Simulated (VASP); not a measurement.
Here is a VASP 6.6.1 calculation.

The input INCAR:

```
SYSTEM = Si
PREC = Accurate
ENCUT = 520
EDIFF = 1E-6
ISMEAR = -1
SIGMA = 0.24
LREAL = Auto
LASPH = .TRUE.
NELM = 80
ALGO = Normal
ISIF = 2
LWAVE = .FALSE.
LCHARG = .FALSE.
GGA = PE
NBANDS = 46
```

KPOINTS

```
Automatic mesh
0
G
  2 2 2
  0 0 0
```

File POSCAR:

```
Si
1.0
    0.0000000000      5.3810000000      5.3810000000
    5.3810000000      0.0000000000      5.3810000000
    5.3810000000      5.3810000000      0.0000000000
Si
16
Direct
   -0.0179892213      0.0498234529     -0.0640215573
    0.2055751719     -0.0042928824      0.0965062256
    0.0246236759     -0.0853187140      0.4597286750
    0.1011800781      0.0892863780      0.5864987920
    0.1517283033      0.4503902620     -0.0323267051
   -0.1497212414      0.7432726259      0.0929474075
   -0.0625720126      0.4059468500      0.6680914328
    0.2465341015      0.5469986991      0.5922690950
    0.5408195503      0.0401691135     -0.0546459766
    0.5911354767      0.2591711578      0.0468686118
    0.4668184352      0.0036703215      0.4245028805
    0.6353558818      0.0877439138      0.5763148114
    0.4332373165      0.6122003345     -0.1608715852
    0.6969986991      0.6614105185     -0.0700148671
    0.5857368519      0.4325125441      0.3475283405
    0.6547853559      0.6310351236      0.4789444341
```

Potentials or basis: VASP PAW PBE potentials, release 64 (Si).

Run with:

```console
$ cat potpaw_PBE.64/Si/POTCAR > POTCAR
$ mpirun -np 1 vasp_std > vasp.out
```

Question: Predict the band gap on the k mesh.

Answer: None (metal or under the smearing width).

Question: Predict the largest force.

Answer: 1.756 eV/Å.

Forces in eV/Å, atoms in the order of the input:
```
Si   0.506  0.764 -1.230
Si   0.299 -0.248  0.788
Si   0.580  0.480 -0.478
Si  -1.143 -0.650  0.121
Si  -0.117  0.415 -0.036
Si  -0.158 -0.039  0.411
Si   0.944 -0.690  1.310
Si   0.323 -1.108 -0.958
Si  -0.467 -0.152  0.033
Si  -0.153  0.556 -0.546
Si   0.519  0.594  1.370
Si  -1.175  0.469 -0.736
Si   0.878  0.169 -0.393
Si  -0.371  0.030 -0.990
Si   0.384 -0.833  1.347
Si  -0.850  0.242 -0.012
```

Caveat: the k mesh is coarse (spacing up to 0.51 Å⁻¹), so the values aren't converged; forces of over 1 eV/Å show positions far from the minimum, so gaps and moduli don't describe the material at rest.

Cost: the PBE single point behind this (16 atoms in its input) took 1.8 min (wall time) on one MPI rank of Intel Xeon 6975P-C (Granite Rapids). The host was shared, so the time is rough.
